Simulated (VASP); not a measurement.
# MnNi3 (Pm-3m) in VASP: single point with PBEsol

Aim: the single point of MnNi3 with PBEsol.

All numbers are computed with VASP 6.6.1; they aren't measurements. Logs are shortened: lines on timing, memory, paths and dates and some standing lists are left out, and cuts for length are marked.

## Step 1: The cell of the first run

It takes space group Pm-3m (No. 221, cubic). The conventional cell has a = 3.504 Å, b = 3.504 Å, c = 3.504 Å, α = 90.00°, β = 90.00°, γ = 90.00°. Mn (site symmetry m-3m) has 12 Ni at 2.48 Å within 3.3 Å. Ni (site symmetry 4/mmm) has 4 Mn at 2.48 Å and 8 Ni at 2.48 Å within 3.3 Å.

## Step 2: Single point, PBEsol, collinear spin, ferromagnetic start

INCAR reads:

```
SYSTEM = MnNi3
PREC     = Accurate       ! precision mode
ENCUT    = 520            ! plane-wave cutoff, eV
EDIFF    = 1E-7           ! SCF threshold, eV
ISMEAR   = 0              ! smearing method
SIGMA    = 0.1            ! smearing width, eV
LREAL    = .FALSE.        ! projectors in reciprocal space
LASPH    = .TRUE.         ! aspherical terms in the spheres
NELM     = 150            ! most SCF steps
ALGO     = Normal         ! electronic algorithm
ISIF     = 2              ! what is computed and relaxed
LWAVE    = .FALSE.        ! write WAVECAR
LCHARG   = .FALSE.        ! write CHGCAR
ISPIN    = 2              ! spin polarisation
MAGMOM   = 3.3 0.55 0.55 0.55 ! initial moments
LORBIT   = 11             ! projections on sites
LMAXMIX  = 4              ! l up to which the mixer works
GGA      = PS             ! functional
NBANDS   = 34             ! bands
```

KPOINTS reads:

```
Automatic mesh
0
G
  12 12 12
  0 0 0
```

POSCAR reads:

```
MnNi3
1.0
    3.5044581153      0.0000000000      0.0000000000
    0.0000000000      3.5044581153      0.0000000000
    0.0000000000      0.0000000000      3.5044581153
Mn Ni
1 3
Direct
    0.0000000000      0.0000000000      0.0000000000
    0.0000000000      0.5000000000      0.5000000000
    0.5000000000      0.0000000000      0.5000000000
    0.5000000000      0.5000000000      0.0000000000
```

Potentials or basis: VASP PAW PBE potentials, release 64 (Mn_pv, Ni).

Command:

```console
cat potpaw_PBE.64/Mn_pv/POTCAR potpaw_PBE.64/Ni/POTCAR > POTCAR
mpirun -np 1 vasp_std > vasp.out
```

OUTCAR:

```text
SYSTEM = MnNi3
   PREC = Accurate
   ENCUT = 520
   EDIFF = 1E-7
   ISMEAR = 0
   LREAL = .FALSE.
   LASPH = .TRUE.
   NELM = 150
   ISIF = 2
   ISPIN = 2
   LORBIT = 11
   GGA = PS

 ion  position               nearest neighbor table
   1  0.000  0.000  0.000-   2 2.48   3 2.48   4 2.48   2 2.48   3 2.48   2 2.48   4 2.48   2 2.48
                             3 2.48   4 2.48   3 2.48   4 2.48
   2  0.000  0.500  0.500-   1 2.48   3 2.48   4 2.48   1 2.48   4 2.48   1 2.48   3 2.48   1 2.48
                             3 2.48   4 2.48   4 2.48   3 2.48
   3  0.500  0.000  0.500-   1 2.48   2 2.48   4 2.48   1 2.48   4 2.48   2 2.48   4 2.48   4 2.48
                             1 2.48   2 2.48   1 2.48   2 2.48
   4  0.500  0.500  0.000-   1 2.48   2 2.48   3 2.48   2 2.48   3 2.48   1 2.48   3 2.48   3 2.48
                             1 2.48   2 2.48   2 2.48   1 2.48

  LATTYP: Found a simple cubic cell.
 ALAT       =     3.5044581153

  Lattice vectors:

 A1 = (   3.5044581153,   0.0000000000,   0.0000000000)
 A2 = (   0.0000000000,   3.5044581153,   0.0000000000)
 A3 = (   0.0000000000,   0.0000000000,   3.5044581153)

Analysis of symmetry for initial positions (statically):
=====================================================================
 Subroutine PRICEL returns:
 Original cell was already a primitive cell.

 Routine SETGRP: Setting up the symmetry group for a
 simple cubic supercell.

 Subroutine GETGRP returns: Found 48 space group operations
 (whereof 48 operations were pure point group operations)
 out of a pool of 48 trial point group operations.

The static configuration has the point symmetry O_h .

Analysis of symmetry for dynamics (positions and initial velocities):
=====================================================================
 Subroutine PRICEL returns:
 Original cell was already a primitive cell.

 Routine SETGRP: Setting up the symmetry group for a
 simple cubic supercell.

 Subroutine GETGRP returns: Found 48 space group operations
 (whereof 48 operations were pure point group operations)
 out of a pool of 48 trial point group operations.

The dynamic configuration has the point symmetry O_h .

Analysis of structural, dynamic, and magnetic symmetry:
=====================================================================
 Subroutine PRICEL returns:
 Original cell was already a primitive cell.

 Routine SETGRP: Setting up the symmetry group for a
 simple cubic supercell.

 Subroutine GETGRP returns: Found 48 space group operations
 (whereof 48 operations were pure point group operations)
 out of a pool of 48 trial point group operations.

The overall configuration has the point symmetry O_h .

 Subroutine INISYM returns: Found 48 space group operations
 (whereof 48 operations are pure point group operations),
 and found     1 'primitive' translations

----------------------------------------------------------------------------------------

                                     Primitive cell

  volume of cell :      43.0390

  direct lattice vectors                    reciprocal lattice vectors
     3.504458115  0.000000000  0.000000000     0.285350821  0.000000000  0.000000000
     0.000000000  3.504458115  0.000000000     0.000000000  0.285350821  0.000000000
     0.000000000  0.000000000  3.504458115     0.000000000  0.000000000  0.285350821

  length of vectors
     3.504458115  3.504458115  3.504458115     0.285350821  0.285350821  0.285350821

  position of ions in fractional coordinates (direct lattice)
     0.000000000  0.000000000  0.000000000
     0.000000000  0.500000000  0.500000000
     0.500000000  0.000000000  0.500000000
     0.500000000  0.500000000  0.000000000

  ion indices of the primitive-cell ions
   primitive index   ion index
                 1           1
                 2           2
                 3           3
                 4           4

----------------------------------------------------------------------------------------

 KPOINTS: Automatic mesh

Automatic generation of k-mesh.
 Grid dimensions read from file:
 generate k-points for:   12   12   12

 Generating k-lattice:

  Cartesian coordinates                     Fractional coordinates (reciprocal lattice)
     0.023779235  0.000000000  0.000000000     0.083333333  0.000000000  0.000000000
     0.000000000  0.023779235  0.000000000     0.000000000  0.083333333  0.000000000
     0.000000000  0.000000000  0.023779235     0.000000000  0.000000000  0.083333333

  Length of vectors
     0.023779235  0.023779235  0.023779235

  Shift w.r.t. Gamma in fractional coordinates (k-lattice)
     0.000000000  0.000000000  0.000000000

 Subroutine IBZKPT returns following result:
 ===========================================

 Found     84 irreducible k-points:

 Following reciprocal coordinates:
            Coordinates               Weight
  0.000000  0.000000  0.000000      1.000000
  0.083333  0.000000  0.000000      6.000000
  0.166667  0.000000  0.000000      6.000000
  0.250000  0.000000  0.000000      6.000000
  0.333333  0.000000  0.000000      6.000000
  0.416667  0.000000  0.000000      6.000000
[... 16 lines left out ...]
  0.333333  0.333333  0.000000     12.000000
  0.416667  0.333333  0.000000     24.000000
 [... further k-points ...]
   k-points           NKPTS =     84   k-points in BZ     NKDIM =     84   number of bands    NBANDS=     34
   number of dos      NEDOS =    301   number of ions     NIONS =      4
   total plane-waves  NPLWV =  21952
   dimension x,y,z NGX =    28 NGY =   28 NGZ =   28
   dimension x,y,z NGXF=    56 NGYF=   56 NGZF=   56
   ions per type =               1   3
   NGX,Y,Z   is equivalent  to a cutoff of  13.28, 13.28, 13.28 a.u.
   NGXF,Y,Z  is equivalent  to a cutoff of  26.57, 26.57, 26.57 a.u.
 SYSTEM =  MnNi3
   PREC   = accura    normal or accurate (medium, high low for compatibility)
   ISTART =      0    job   : 0-new  1-cont  2-samecut
   ICHARG =      2    charge: 1-file 2-atom 10-const
   ISPIN  =      2    spin polarized calculation?
   LNONCOLLINEAR =      F non collinear calculations
   LSORBIT =      F    spin-orbit coupling
   LASPH  =      T    aspherical Exc in radial PAW
   ENCUT  =  520.0 eV  38.22 Ry    6.18 a.u.   6.52  6.52  6.52*2*pi/ulx,y,z
   NELM   =    150;   NELMIN=  2; NELMDL= -5     # of ELM steps
   EDIFF  = 0.1E-06   stopping-criterion for ELM
   LREAL  =      F    real-space projection
   EDIFFG = 0.1E-05   stopping-criterion for IOM
   NSW    =      0    number of steps for IOM
   IBRION =     -1    ionic relax: 0-MD 1-quasi-New 2-CG
   NFREE  =      0    steps in history (QN), initial steepest desc. (CG)
   ISIF   =      2    stress and relaxation
   ISYM   =      2    0-nonsym 1-usesym 2-fastsym
   POTIM  = 0.5000    time-step for ionic-motion
   TEBEG  =    0.0;   TEEND  =   0.0 temperature during run
   PSTRESS=    0.0 pullay stress
   NELECT =      43.0000    total number of electrons
   NUPDOWN=      -1.0000    fix difference up-down
   EMIN   =  10.00;   EMAX   =-10.00  energy-range for DOS
   EFERMI =   0.00;   METHOD = LEGACY
   ISMEAR =     0;   SIGMA  =   0.10  broadening in eV -4-tet -1-fermi 0-gaus
   EFERMI_NEDOS =   21; number of points for ismear=-14 and -15
   IALGO  =     38    algorithm
   IMIX   =      4    mixing-type and parameters
     AMIX     =   0.40;   BMIX     =  1.00
     AMIX_MAG =   1.60;   BMIX_MAG =  1.00
  volume/ion in A,a.u.               =      10.76        72.61
  Fermi-wavevector in a.u.,A,eV,Ry     =   1.636603  3.092732 36.442805  2.678471
  Thomas-Fermi vector in A             =   2.727882
   LORBIT       =     11    0 simple, 1 ext, 2 COOP (PROOUT), +10 PAW based schemes
   GGA     = PS    functional components
   LHFCALC =     F    Hartree Fock is set to
   AEXX    =    0.0000 exact exchange contribution
   IVDW    =     0    specifies the selected vdW correction
   LEPSILON=     F    determine dielectric tensor
   LRPA    =     F    only Hartree local field effects (RPA)
 spin polarized calculation
 Gauss-broadening in eV      SIGMA  =   0.10
  energy-cutoff  :      520.00
  volume of cell :       43.04
 maximum number of plane-waves:      1189
 NGX is ok and might be reduce to    28
   NGX = 13   NGY = 13   NGZ = 13

 number of electron      42.9999994 magnetization       4.5811462

 Free energy of the ion-electron system (eV)
  ---------------------------------------------------
  ext. energy  EPLUGINS =         0.00000000
  ---------------------------------------------------
  free energy    TOTEN  =       -28.45744610 eV

  energy without entropy =      -28.43636545  energy(sigma->0) =      -28.44690578

 E-fermi :   9.6345     XC(G=0): -13.6509

 val. band max:        9.6322753443   @ k =   0.5000   0.4167   0.4167
 cond. band min:       9.6398886905   @ k =   0.0833   0.0833   0.0000
 fundamental gap:      0.0076133462
 Fermi energy:         9.6344724356

 spin component 1

 k-point     1 :       0.0000    0.0000    0.0000
  band No.  band energies     occupation
      1     -39.4705      1.00000
      2     -39.4705      1.00000
      3     -39.4705      1.00000
      4       0.5614      1.00000
      5       4.5209      1.00000
      6       4.5209      1.00000
[... 853 lines left out ...]
     32      22.9896      0.00000
     33      24.0200      0.00000

 [... further k-points ...]

 spin component 2

 k-point     1 :       0.0000    0.0000    0.0000
  band No.  band energies     occupation
      1     -36.2205      1.00000
      2     -36.2205      1.00000
      3     -36.2205      1.00000
      4       0.7157      1.00000
      5       5.3723      1.00000
      6       5.3888      1.00000
[... 853 lines left out ...]
     32      23.4517      0.00000
     33      24.4657      0.00000

 [... further k-points ...]

 [bands above 33 left out]

------------------------ aborting loop because EDIFF is reached ----------------------------------------

  FORCE on cell =-STRESS in cart. coord.  units (eV):
  Direction    XX          YY          ZZ          XY          YZ          ZX
  --------------------------------------------------------------------------------------
  -------------------------------------------------------------------------------------
  Total        0.0485900      0.0485900      0.0485900      0.0000000      0.0000000     -0.0000000
  in kB        1.8088166      1.8088166      1.8088166      0.0000000      0.0000000     -0.0000000
  external PRESSURE =       1.8088166 kB  Pullay stress =       0.0000000 kB

 VOLUME and BASIS-vectors are now :
 -----------------------------------------------------------------------------
  energy-cutoff  :      520.00
  volume of cell :       43.04
      direct lattice vectors                 reciprocal lattice vectors
     3.504458115  0.000000000  0.000000000     0.285350821  0.000000000  0.000000000
     0.000000000  3.504458115  0.000000000     0.000000000  0.285350821  0.000000000
     0.000000000  0.000000000  3.504458115     0.000000000  0.000000000  0.285350821

 POSITION                                       TOTAL-FORCE (eV/Angst)
 -----------------------------------------------------------------------------------
      0.00000      0.00000      0.00000         0.000000      0.000000      0.000000
      0.00000      1.75223      1.75223         0.000000      0.000000      0.000000
      1.75223      0.00000      1.75223         0.000000      0.000000      0.000000
      1.75223      1.75223      0.00000         0.000000      0.000000      0.000000
 -----------------------------------------------------------------------------------
    total drift:                                0.000000      0.000000      0.000000

  FREE ENERGIE OF THE ION-ELECTRON SYSTEM (eV)
  ---------------------------------------------------
  free  energy   TOTEN  =       -28.4574461041 eV

  energy  without entropy=      -28.4363654511  energy(sigma->0) =      -28.44690578

 total charge

# of ion       s       p       d       tot
------------------------------------------
    1        0.380   6.327   5.049  11.757
    2        0.530   0.555   8.341   9.426
    3        0.530   0.555   8.341   9.426
    4        0.530   0.555   8.341   9.426
--------------------------------------------------
tot          1.971   7.992  30.072  40.035

 magnetization (x)

# of ion       s       p       d       tot
------------------------------------------
    1        0.012   0.017   3.035   3.064
    2       -0.019  -0.031   0.541   0.492
    3       -0.019  -0.031   0.541   0.492
    4       -0.019  -0.031   0.541   0.492
--------------------------------------------------
tot         -0.044  -0.075   4.658   4.540
```

Run time: 10 min. Hardware: 1 thread of AMD EPYC, shared host; peak memory 0.27 GiB.

What came out:

```
Free energy                                           : -28.4574 eV
Pressure                                              : 0.2 GPa
Net moment                                            : 4.58 μB per cell
Site moments                                          : Mn +3.06; Ni +0.49 μB
Valence electrons inside the program's atomic spheres : Mn 11.76; Ni 9.43
```

Caveat: the PAW data sets were made with another functional, which shifts forces and pressure a little.
